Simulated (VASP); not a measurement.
# Si (P6_3/mmc) in VASP: settings compared

Aim: see how the results for Si move with the level of theory and the settings. Levels: PBE, LDA. Tasks: single point.

Everything below comes from runs of VASP 6.6.1. Logs are shortened: lines on timing, memory, paths and dates and some standing lists are left out, and cuts for length are marked.

### 1 The cell of the first run

Symmetry: P6_3/mmc, No. 194, hexagonal system. Conventional cell: a = 3.832 Å, b = 3.832 Å, c = 6.341 Å, α = 90.00°, β = 90.00°, γ = 120.00°. Si (site symmetry 3m) has 4 Si at 2.35 to 2.37 Å within 3.1 Å.

### 2 Single point, PBE

Contents of INCAR:

```
SYSTEM = Si
ALGO = Normal ; EDIFF = 1E-7
ENCUT = 520 ; GGA = PE
ISIF = 2 ; ISMEAR = 0
LASPH = .TRUE. ; LCHARG = .FALSE.
LREAL = .FALSE. ; LWAVE = .FALSE.
NBANDS = 16 ; NELM = 80
PREC = Accurate ; SIGMA = 0.01
```

Contents of KPOINTS:

```
k-points
0
G
  6 6 2
  0 0 0
```

Contents of POSCAR:

```
Si
1.0
    3.8321168178      0.0000000000      0.0000000000
   -1.9160584089      3.3187105145      0.0000000000
    0.0000000000      0.0000000000      6.3412384215
Si
4
Direct
    0.3333333333      0.6666666667      0.0630612420
    0.6666666667      0.3333333333      0.5630612420
    0.3333333333      0.6666666667      0.4369387580
    0.6666666667      0.3333333333      0.9369387580
```

Potentials or basis: VASP PAW PBE potentials, release 64 (Si).

Command:

```bash
$ cat potpaw_PBE.64/Si/POTCAR > POTCAR
$ mpirun -np 1 vasp_std > vasp.out
```

OUTCAR:

```text
SYSTEM = Si
   EDIFF = 1E-7
   ENCUT = 520
   GGA = PE
   ISIF = 2
   ISMEAR = 0
   LASPH = .TRUE.
   LREAL = .FALSE.
   NELM = 80
   PREC = Accurate

 ion  position               nearest neighbor table
   1  0.333  0.667  0.063-   4 2.35   4 2.35   4 2.35   3 2.37
   2  0.667  0.333  0.563-   3 2.35   3 2.35   3 2.35   4 2.37
   3  0.333  0.667  0.437-   2 2.35   2 2.35   2 2.35   1 2.37
   4  0.667  0.333  0.937-   1 2.35   1 2.35   1 2.35   2 2.37

  LATTYP: Found a hexagonal cell.
 ALAT       =     3.8321168178
 C/A-ratio  =     1.6547612515

  Lattice vectors:

 A1 = (   3.8321168178,   0.0000000000,   0.0000000000)
 A2 = (  -1.9160584089,   3.3187105145,   0.0000000000)
 A3 = (   0.0000000000,   0.0000000000,   6.3412384215)

Analysis of symmetry for initial positions (statically):
=====================================================================
 Subroutine PRICEL returns:
 Original cell was already a primitive cell.

 Routine SETGRP: Setting up the symmetry group for a
 hexagonal supercell.

 Subroutine GETGRP returns: Found 24 space group operations
 (whereof 12 operations were pure point group operations)
 out of a pool of 24 trial point group operations.

The static configuration has the point symmetry D_3d.
 The point group associated with its full space group is D_6h.

Analysis of symmetry for dynamics (positions and initial velocities):
=====================================================================
 Subroutine PRICEL returns:
 Original cell was already a primitive cell.

 Routine SETGRP: Setting up the symmetry group for a
 hexagonal supercell.

 Subroutine GETGRP returns: Found 24 space group operations
 (whereof 12 operations were pure point group operations)
 out of a pool of 24 trial point group operations.

The dynamic configuration has the point symmetry D_3d.
 The point group associated with its full space group is D_6h.

 Subroutine INISYM returns: Found 24 space group operations
 (whereof 12 operations are pure point group operations),
 and found     1 'primitive' translations

----------------------------------------------------------------------------------------

                                     Primitive cell

  volume of cell :      80.6459

  direct lattice vectors                    reciprocal lattice vectors
     3.832116818  0.000000000  0.000000000     0.260952379  0.150660926  0.000000000
    -1.916058409  3.318710515  0.000000000     0.000000000  0.301321852  0.000000000
     0.000000000  0.000000000  6.341238421     0.000000000  0.000000000  0.157697903

  length of vectors
     3.832116818  3.832116818  6.341238421     0.301321852  0.301321852  0.157697903

  position of ions in fractional coordinates (direct lattice)
     0.333333333  0.666666667  0.063061242
     0.666666667  0.333333333  0.563061242
     0.333333333  0.666666667  0.436938758
     0.666666667  0.333333333  0.936938758

  ion indices of the primitive-cell ions
   primitive index   ion index
                 1           1
                 2           2
                 3           3
                 4           4

----------------------------------------------------------------------------------------

 KPOINTS: k-points

Automatic generation of k-mesh.
 Grid dimensions read from file:
 generate k-points for:    6    6    2

 Generating k-lattice:

  Cartesian coordinates                     Fractional coordinates (reciprocal lattice)
     0.043492063  0.025110154  0.000000000     0.166666667  0.000000000  0.000000000
     0.000000000  0.050220309  0.000000000     0.000000000  0.166666667  0.000000000
     0.000000000  0.000000000  0.078848951     0.000000000  0.000000000  0.500000000

  Length of vectors
     0.050220309  0.050220309  0.078848951

  Shift w.r.t. Gamma in fractional coordinates (k-lattice)
     0.000000000  0.000000000  0.000000000

 Subroutine IBZKPT returns following result:
 ===========================================

 Found     14 irreducible k-points:

 Following reciprocal coordinates:
            Coordinates               Weight
  0.000000  0.000000  0.000000      1.000000
  0.166667 -0.000000  0.000000      6.000000
  0.333333 -0.000000  0.000000      6.000000
  0.500000  0.000000  0.000000      3.000000
  0.166667  0.166667  0.000000      6.000000
  0.333333  0.166667  0.000000     12.000000
  0.333333  0.333333  0.000000      2.000000
  0.000000  0.000000  0.500000      1.000000
  0.166667 -0.000000  0.500000      6.000000
  0.333333 -0.000000  0.500000      6.000000
  0.500000  0.000000  0.500000      3.000000
  0.166667  0.166667  0.500000      6.000000
  0.333333  0.166667  0.500000     12.000000
  0.333333  0.333333  0.500000      2.000000
   k-points           NKPTS =     14   k-points in BZ     NKDIM =     14   number of bands    NBANDS=     16
   number of dos      NEDOS =    301   number of ions     NIONS =      4
   total plane-waves  NPLWV =  43200
   dimension x,y,z NGX =    30 NGY =   30 NGZ =   48
   dimension x,y,z NGXF=    60 NGYF=   60 NGZF=   96
   ions per type =               4
   NGX,Y,Z   is equivalent  to a cutoff of  13.01, 13.01, 12.58 a.u.
   NGXF,Y,Z  is equivalent  to a cutoff of  26.03, 26.03, 25.17 a.u.
 SYSTEM =  Si
   PREC   = accura    normal or accurate (medium, high low for compatibility)
   ISTART =      0    job   : 0-new  1-cont  2-samecut
   ICHARG =      2    charge: 1-file 2-atom 10-const
   ISPIN  =      1    spin polarized calculation?
   LNONCOLLINEAR =      F non collinear calculations
   LSORBIT =      F    spin-orbit coupling
   LASPH  =      T    aspherical Exc in radial PAW
   ENCUT  =  520.0 eV  38.22 Ry    6.18 a.u.   7.13  7.13 11.79*2*pi/ulx,y,z
   NELM   =     80;   NELMIN=  2; NELMDL= -5     # of ELM steps
   EDIFF  = 0.1E-06   stopping-criterion for ELM
   LREAL  =      F    real-space projection
   EDIFFG = 0.1E-05   stopping-criterion for IOM
   NSW    =      0    number of steps for IOM
   IBRION =     -1    ionic relax: 0-MD 1-quasi-New 2-CG
   NFREE  =      0    steps in history (QN), initial steepest desc. (CG)
   ISIF   =      2    stress and relaxation
   ISYM   =      2    0-nonsym 1-usesym 2-fastsym
   POTIM  = 0.5000    time-step for ionic-motion
   TEBEG  =    0.0;   TEEND  =   0.0 temperature during run
   PSTRESS=    0.0 pullay stress
   NELECT =      16.0000    total number of electrons
   NUPDOWN=      -1.0000    fix difference up-down
   EMIN   =  10.00;   EMAX   =-10.00  energy-range for DOS
   EFERMI =   0.00;   METHOD = LEGACY
   ISMEAR =     0;   SIGMA  =   0.01  broadening in eV -4-tet -1-fermi 0-gaus
   EFERMI_NEDOS =   21; number of points for ismear=-14 and -15
   IALGO  =     38    algorithm
   IMIX   =      4    mixing-type and parameters
     AMIX     =   0.40;   BMIX     =  1.00
     AMIX_MAG =   1.60;   BMIX_MAG =  1.00
  volume/ion in A,a.u.               =      20.16       136.06
  Fermi-wavevector in a.u.,A,eV,Ry     =   0.954818  1.804345 12.404134  0.911678
  Thomas-Fermi vector in A             =   2.083600
   LORBIT       =      0    0 simple, 1 ext, 2 COOP (PROOUT), +10 PAW based schemes
   GGA     = PE    functional components
   LHFCALC =     F    Hartree Fock is set to
   AEXX    =    0.0000 exact exchange contribution
   IVDW    =     0    specifies the selected vdW correction
   LEPSILON=     F    determine dielectric tensor
   LRPA    =     F    only Hartree local field effects (RPA)
 non-spin polarized calculation
 Gauss-broadening in eV      SIGMA  =   0.01
  energy-cutoff  :      520.00
  volume of cell :       80.65
 maximum number of plane-waves:      2208
 NGX is ok and might be reduce to    30
   NGX = 15   NGY = 15   NGZ = 23

 number of electron      16.0000000 magnetization

 Free energy of the ion-electron system (eV)
  ---------------------------------------------------
  ext. energy  EPLUGINS =         0.00000000
  ---------------------------------------------------
  free energy    TOTEN  =       -21.64407998 eV

  energy without entropy =      -21.64407998  energy(sigma->0) =      -21.64407998

 E-fermi :   6.1015     XC(G=0):  -9.3751

 val. band max:        6.0164845715   @ k =   0.0000   0.0000   0.0000
 cond. band min:       6.4404267896   @ k =   0.5000   0.0000   0.0000
 fundamental gap:      0.4239422181
 Fermi energy:         6.1015215839

 k-point     1 :       0.0000    0.0000    0.0000
  band No.  band energies     occupation
      1      -6.1654      2.00000
      2      -3.8910      2.00000
      3      -1.1951      2.00000
      4       4.5059      2.00000
      5       4.5059      2.00000
      6       5.6535      2.00000
[... 8 lines left out ...]
     15      10.1831      0.00000
     16      11.9422      0.00000

 k-point     2 :       0.1667   -0.0000    0.0000
  band No.  band energies     occupation
      1      -5.8442      2.00000
      2      -3.5625      2.00000
      3      -1.0499      2.00000
      4       2.6348      2.00000
      5       3.9605      2.00000
      6       4.1662      2.00000
[... 8 lines left out ...]
     15      11.3130      0.00000
     16      11.7002      0.00000

 k-point     3 :       0.3333   -0.0000    0.0000
  band No.  band energies     occupation
      1      -4.9279      2.00000
      2      -2.6166      2.00000
      3      -1.3310      2.00000
      4       1.1240      2.00000
      5       1.6220      2.00000
      6       3.2443      2.00000
[... 8 lines left out ...]
     15      13.0033      0.00000
     16      13.1244      0.00000

 k-point     4 :       0.5000    0.0000    0.0000
  band No.  band energies     occupation
      1      -3.9838      2.00000
      2      -2.4112      2.00000
      3      -1.6099      2.00000
      4       0.0438      2.00000
      5       1.3608      2.00000
      6       2.9724      2.00000
[... 8 lines left out ...]
     15      12.4643      0.00000
     16      14.1581      0.00000

 k-point     5 :       0.1667    0.1667    0.0000
  band No.  band energies     occupation
      1      -5.2202      2.00000
      2      -2.9204      2.00000
      3      -1.0597      2.00000
      4       1.5118      2.00000
      5       2.4718      2.00000
      6       2.6556      2.00000
[... 8 lines left out ...]
     15      10.9144      0.00000
     16      12.5197      0.00000

 k-point     6 :       0.3333    0.1667    0.0000
  band No.  band energies     occupation
      1      -4.1101      2.00000
      2      -2.0604      2.00000
      3      -1.7552      2.00000
      4       0.5293      2.00000
      5       1.3372      2.00000
      6       1.9755      2.00000
[... 8 lines left out ...]
     15      12.4075      0.00000
     16      12.5058      0.00000

 k-point     7 :       0.3333    0.3333    0.0000
  band No.  band energies     occupation
      1      -3.0168      2.00000
      2      -3.0168      2.00000
      3      -0.5643      2.00000
      4      -0.5643      2.00000
      5       0.8493      2.00000
      6       2.4420      2.00000
[... 8 lines left out ...]
     15      11.8528      0.00000
     16      11.8528      0.00000

 k-point     8 :       0.0000    0.0000    0.5000
  band No.  band energies     occupation
      1      -5.3801      2.00000
      2      -5.3801      2.00000
      3       1.7774      2.00000
      4       1.7774      2.00000
      5       5.0951      2.00000
      6       5.0951      2.00000
[... 8 lines left out ...]
     15      12.8061      0.00000
     16      12.8061      0.00000

 k-point     9 :       0.1667   -0.0000    0.5000
  band No.  band energies     occupation
      1      -5.0616      2.00000
      2      -5.0616      2.00000
      3       1.6846      2.00000
      4       1.6846      2.00000
      5       3.5396      2.00000
      6       3.5396      2.00000
[... 8 lines left out ...]
     15      11.5452      0.00000
     16      11.5452      0.00000

 k-point    10 :       0.3333   -0.0000    0.5000
  band No.  band energies     occupation
      1      -4.1619      2.00000
      2      -4.1619      2.00000
      3       0.1213      2.00000
      4       0.1213      2.00000
      5       3.2213      2.00000
      6       3.2213      2.00000
[... 8 lines left out ...]
     15      13.3990      0.00000
     16      13.3990      0.00000

 k-point    11 :       0.5000    0.0000    0.5000
  band No.  band energies     occupation
      1      -3.2909      2.00000
      2      -3.2909      2.00000
      3      -1.2327      2.00000
      4      -1.2327      2.00000
      5       3.5586      2.00000
      6       3.5586      2.00000
[... 8 lines left out ...]
     15      13.9706      0.00000
     16      13.9706      0.00000

 k-point    12 :       0.1667    0.1667    0.5000
  band No.  band energies     occupation
      1      -4.4466      2.00000
      2      -4.4466      2.00000
      3       0.7945      2.00000
      4       0.7945      2.00000
      5       3.2259      2.00000
      6       3.2259      2.00000
[... 8 lines left out ...]
     15      11.5848      0.00000
     16      11.5848      0.00000

 k-point    13 :       0.3333    0.1667    0.5000
  band No.  band energies     occupation
      1      -3.3930      2.00000
      2      -3.3930      2.00000
      3      -0.8282      2.00000
      4      -0.8282      2.00000
      5       2.4291      2.00000
      6       2.4291      2.00000
[... 8 lines left out ...]
     15      12.7781      0.00000
     16      12.7781      0.00000

 k-point    14 :       0.3333    0.3333    0.5000
  band No.  band energies     occupation
      1      -2.7295      2.00000
      2      -2.7295      2.00000
      3      -1.3929      2.00000
      4      -1.3929      2.00000
      5       1.5482      2.00000
      6       1.5482      2.00000
[... 8 lines left out ...]
     15      12.3080      0.00000
     16      12.3080      0.00000

------------------------ aborting loop because EDIFF is reached ----------------------------------------

  FORCE on cell =-STRESS in cart. coord.  units (eV):
  Direction    XX          YY          ZZ          XY          YZ          ZX
  --------------------------------------------------------------------------------------
  -------------------------------------------------------------------------------------
  Total        0.7094932      0.7094932      0.4986214      0.0000000      0.0000000     -0.0000000
  in kB       14.0953745     14.0953745      9.9060219      0.0000000      0.0000000     -0.0000000
  external PRESSURE =      12.6989236 kB  Pullay stress =       0.0000000 kB

 VOLUME and BASIS-vectors are now :
 -----------------------------------------------------------------------------
  energy-cutoff  :      520.00
  volume of cell :       80.65
      direct lattice vectors                 reciprocal lattice vectors
     3.832116818  0.000000000  0.000000000     0.260952379  0.150660926  0.000000000
    -1.916058409  3.318710515  0.000000000     0.000000000  0.301321852  0.000000000
     0.000000000  0.000000000  6.341238421     0.000000000  0.000000000  0.157697903

 POSITION                                       TOTAL-FORCE (eV/Angst)
 -----------------------------------------------------------------------------------
     -0.00000      2.21247      0.39989         0.000000     -0.000000     -0.040856
      1.91606      1.10624      3.57051         0.000000      0.000000     -0.040856
     -0.00000      2.21247      2.77073        -0.000000      0.000000      0.040856
      1.91606      1.10624      5.94135        -0.000000      0.000000      0.040856
 -----------------------------------------------------------------------------------
    total drift:                               -0.000000      0.000000     -0.000000

  FREE ENERGIE OF THE ION-ELECTRON SYSTEM (eV)
  ---------------------------------------------------
  free  energy   TOTEN  =       -21.6440799812 eV

  energy  without entropy=      -21.6440799812  energy(sigma->0) =      -21.64407998
```

Wall time 27 s (1 thread of Intel Xeon Platinum 8259CL at 2.50GHz (Skylake/Cascade Lake), shared host); peak memory 0.18 GiB.

What came out:

```
Free energy            : -21.6441 eV
Pressure               : 1.3 GPa
Largest force          : 0.041 eV/Å
Band gap on the k mesh : 0.42 eV, indirect (least direct gap 1.04 eV)
```

Forces on the atoms (eV/Å):
```
Si   0.000  0.000 -0.041
Si   0.000  0.000 -0.041
Si   0.000  0.000  0.041
Si   0.000  0.000  0.041
```

Stress tensor (GPa, compression positive):
```
1.41 0.00 0.00
0.00 1.41 0.00
0.00 0.00 0.99
```

Levels at points of the mesh, in eV from the valence-band top:
```tsv
k point	band 4	band 5	band 6	band 7	band 8	band 9	band 10	band 11	band 12	band 13
(0.00, 0.00, 0.00)	-1.51	-1.51	-0.36	0.00	0.00	1.04	2.01	2.01	2.32	3.50
(0.50, 0.00, 0.00)	-5.97	-4.66	-3.04	-2.98	-1.44	0.42	2.34	2.98	3.11	4.40
(0.00, 0.00, 0.50)	-4.24	-0.92	-0.92	-0.92	-0.92	1.81	1.81	2.98	2.98	2.98
(0.50, 0.00, 0.50)	-7.25	-2.46	-2.46	-2.41	-2.41	0.92	0.92	1.66	1.66	5.62
```

Caveat: the k points lie up to 0.50 Å⁻¹ apart. Expect the measured gap to be larger: semilocal functionals such as PBE lack the derivative discontinuity.

### 3 Single point, PBE

Contents of INCAR:

```
PREC = Accurate
ENCUT = 520
EDIFF = 1E-6
ISMEAR = 0
SIGMA = 0.01
LREAL = F
LASPH = T
NELM = 100
ALGO = Normal
ISIF = 2
LWAVE = F
LCHARG = F
GGA = PE
NBANDS = 16
```

Contents of KPOINTS:

```
regular mesh
0
Gamma
  6 6 2
```

POSCAR is that of step 2.

Potentials or basis: VASP PAW PBE potentials, release 64 (Si).

Command:

```bash
$ cat potpaw_PBE.64/Si/POTCAR > POTCAR
$ mpirun -np 1 vasp_std > vasp.out
```

Wall time 26 s (1 thread of Intel Xeon Platinum 8259CL at 2.50GHz (Skylake/Cascade Lake), shared host); peak memory 0.18 GiB.

It converged, with:

| Item | Value |
| --- | --- |
| Free energy | -21.6441 eV |
| Pressure | 1.3 GPa |
| Largest force | 0.041 eV/Å |
| Band gap on the k mesh | 0.42 eV, indirect (least direct gap 1.04 eV) |

Forces on the atoms (eV/Å):
```
Si   0.000  0.000 -0.041
Si   0.000  0.000 -0.041
Si   0.000  0.000  0.041
Si   0.000  0.000  0.041
```

Stress tensor (GPa, compression positive):
```
1.41 0.00 0.00
0.00 1.41 0.00
0.00 0.00 0.99
```

Levels at points of the mesh, in eV from the valence-band top:
```
           k point  band 4  band 5  band 6  band 7  band 8  band 9  band 10  band 11  band 12  band 13
(0.00, 0.00, 0.00)   -1.51   -1.51   -0.36    0.00    0.00    1.04     2.01     2.01     2.32     3.50
(0.50, 0.00, 0.00)   -5.97   -4.66   -3.04   -2.98   -1.44    0.42     2.34     2.98     3.11     4.40
(0.00, 0.00, 0.50)   -4.24   -0.92   -0.92   -0.92   -0.92    1.81     1.81     2.98     2.98     2.98
(0.50, 0.00, 0.50)   -7.25   -2.46   -2.46   -2.41   -2.41    0.92     0.92     1.66     1.66     5.62
```

Caveat: the k points lie up to 0.50 Å⁻¹ apart.

### 4 Single point, LDA

This run uses another cell than the first one, of 19.69 Å³/atom, 0.976 times its volume.

Contents of INCAR:

```
PREC = Accurate
ENCUT = 520
EDIFF = 1E-6
ISMEAR = -1
SIGMA = 0.02
LREAL = False
LASPH = True
NELM = 80
ALGO = Normal
ISIF = 2
LWAVE = False
LCHARG = True
GGA = CA
LELF = True
LVHAR = True
NBANDS = 16
```

Contents of KPOINTS:

```
regular mesh
0
Gamma
  12 12 4
```

Contents of POSCAR:

```
Si
1.0
    3.8024271100      0.0000000000      0.0000000000
   -1.9012135550      3.2929984733      0.0000000000
    0.0000000000      0.0000000000      6.2888173387
Si
4
Direct
    0.3333333333      0.6666666667      0.0630181253
    0.6666666667      0.3333333333      0.5630181253
    0.3333333333      0.6666666667      0.4369818747
    0.6666666667      0.3333333333      0.9369818747
```

Potentials or basis: VASP PAW LDA potentials, release 64 (Si).

Command:

```bash
$ cat potpaw_LDA.64/Si/POTCAR > POTCAR
$ mpirun -np 1 vasp_std > vasp.out
```

It took 63 s on 1 thread of Intel Xeon Platinum 8259CL at 2.50GHz (Skylake/Cascade Lake), shared host; peak memory 0.18 GiB.

It converged, with:

| Item | Value |
| --- | --- |
| Free energy | -23.8018 eV |
| Pressure | 0.0 GPa |
| Band gap on the k mesh | 0.27 eV, indirect (least direct gap 0.99 eV) |

Levels at points of the mesh, in eV from the valence-band top:
```tsv
k point	band 4	band 5	band 6	band 7	band 8	band 9	band 10	band 11	band 12	band 13
(0.00, 0.00, 0.00)	-1.54	-1.54	-0.37	0.00	0.00	0.99	1.95	1.95	2.30	3.61
(0.50, 0.00, 0.00)	-6.04	-4.78	-3.12	-3.10	-1.46	0.27	2.29	2.87	3.05	4.42
(0.00, 0.00, 0.50)	-4.31	-0.94	-0.94	-0.94	-0.94	1.78	1.78	2.94	2.94	2.94
(0.50, 0.00, 0.50)	-7.37	-2.51	-2.51	-2.47	-2.47	0.81	0.81	1.55	1.55	5.61
```

[end of part 1 of 2]
